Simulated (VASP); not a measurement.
Runs of VASP 6.6.1 on YbH3. The structure is cubic, space group Fm-3m (No. 225). The conventional cell has a = 5.081 Å, b = 5.081 Å, c = 5.081 Å, α = 90.00°, β = 90.00°, γ = 90.00°. Around Yb (site symmetry m-3m) lie 8 H at 2.20 Å. Around H (site symmetry -43m) lie 4 Yb at 2.20 Å and 4 H at 2.20 Å. H (site symmetry m-3m) is surrounded by 8 H at 2.20 Å. The cell comes from a database or a generator and needn't be the stable form of this composition.

| task | cell | k mesh | cutoff (eV) | gap on the mesh (eV) | pressure (GPa) |
| --- | --- | --- | --- | --- | --- |
| single point | Fm-3m, 8.2 Å³/atom | 6 × 6 × 6 | 520 | none | 0.1 |
| single point | Fm-3m, 8.84 Å³/atom | 6 × 6 × 6 | 520 | none | -5.5 |
| single point | Fm-3m, 8.2 Å³/atom | 16 × 16 × 16 | 520 | none | (a) |
| relaxation of cell and atoms | relaxed | 6 × 6 × 6 | 600 | none | 0.3 |

Alike in all rows: level PBE; potentials or basis VASP PAW PBE potentials, release 64 (Yb, H); no spin polarisation; smearing gaussian 0.1 eV.

**Question.** Fill in the values left out.

**Answer.** (a) -0.2.

Caveats: without U or exact exchange the f levels are misplaced, which can close gaps and shift moments and volumes.

A k mesh can miss the band edges, and the runs leave out spin-orbit coupling on Yb.

A gap of «none» marks a metal or a gap under the smearing width.

Wall time of the runs with 4 atoms in the input: PBE single point (3 runs), 37 s to 3.4 min each; PBE cell relaxation, 3.4 min. They ran on one MPI rank of AMD EPYC 7R43 (Zen 3). Launch command: `mpirun -np 1 vasp_std > vasp.out`. The times give a sense of scale, and aren't a controlled comparison. The hosts were shared with other jobs.
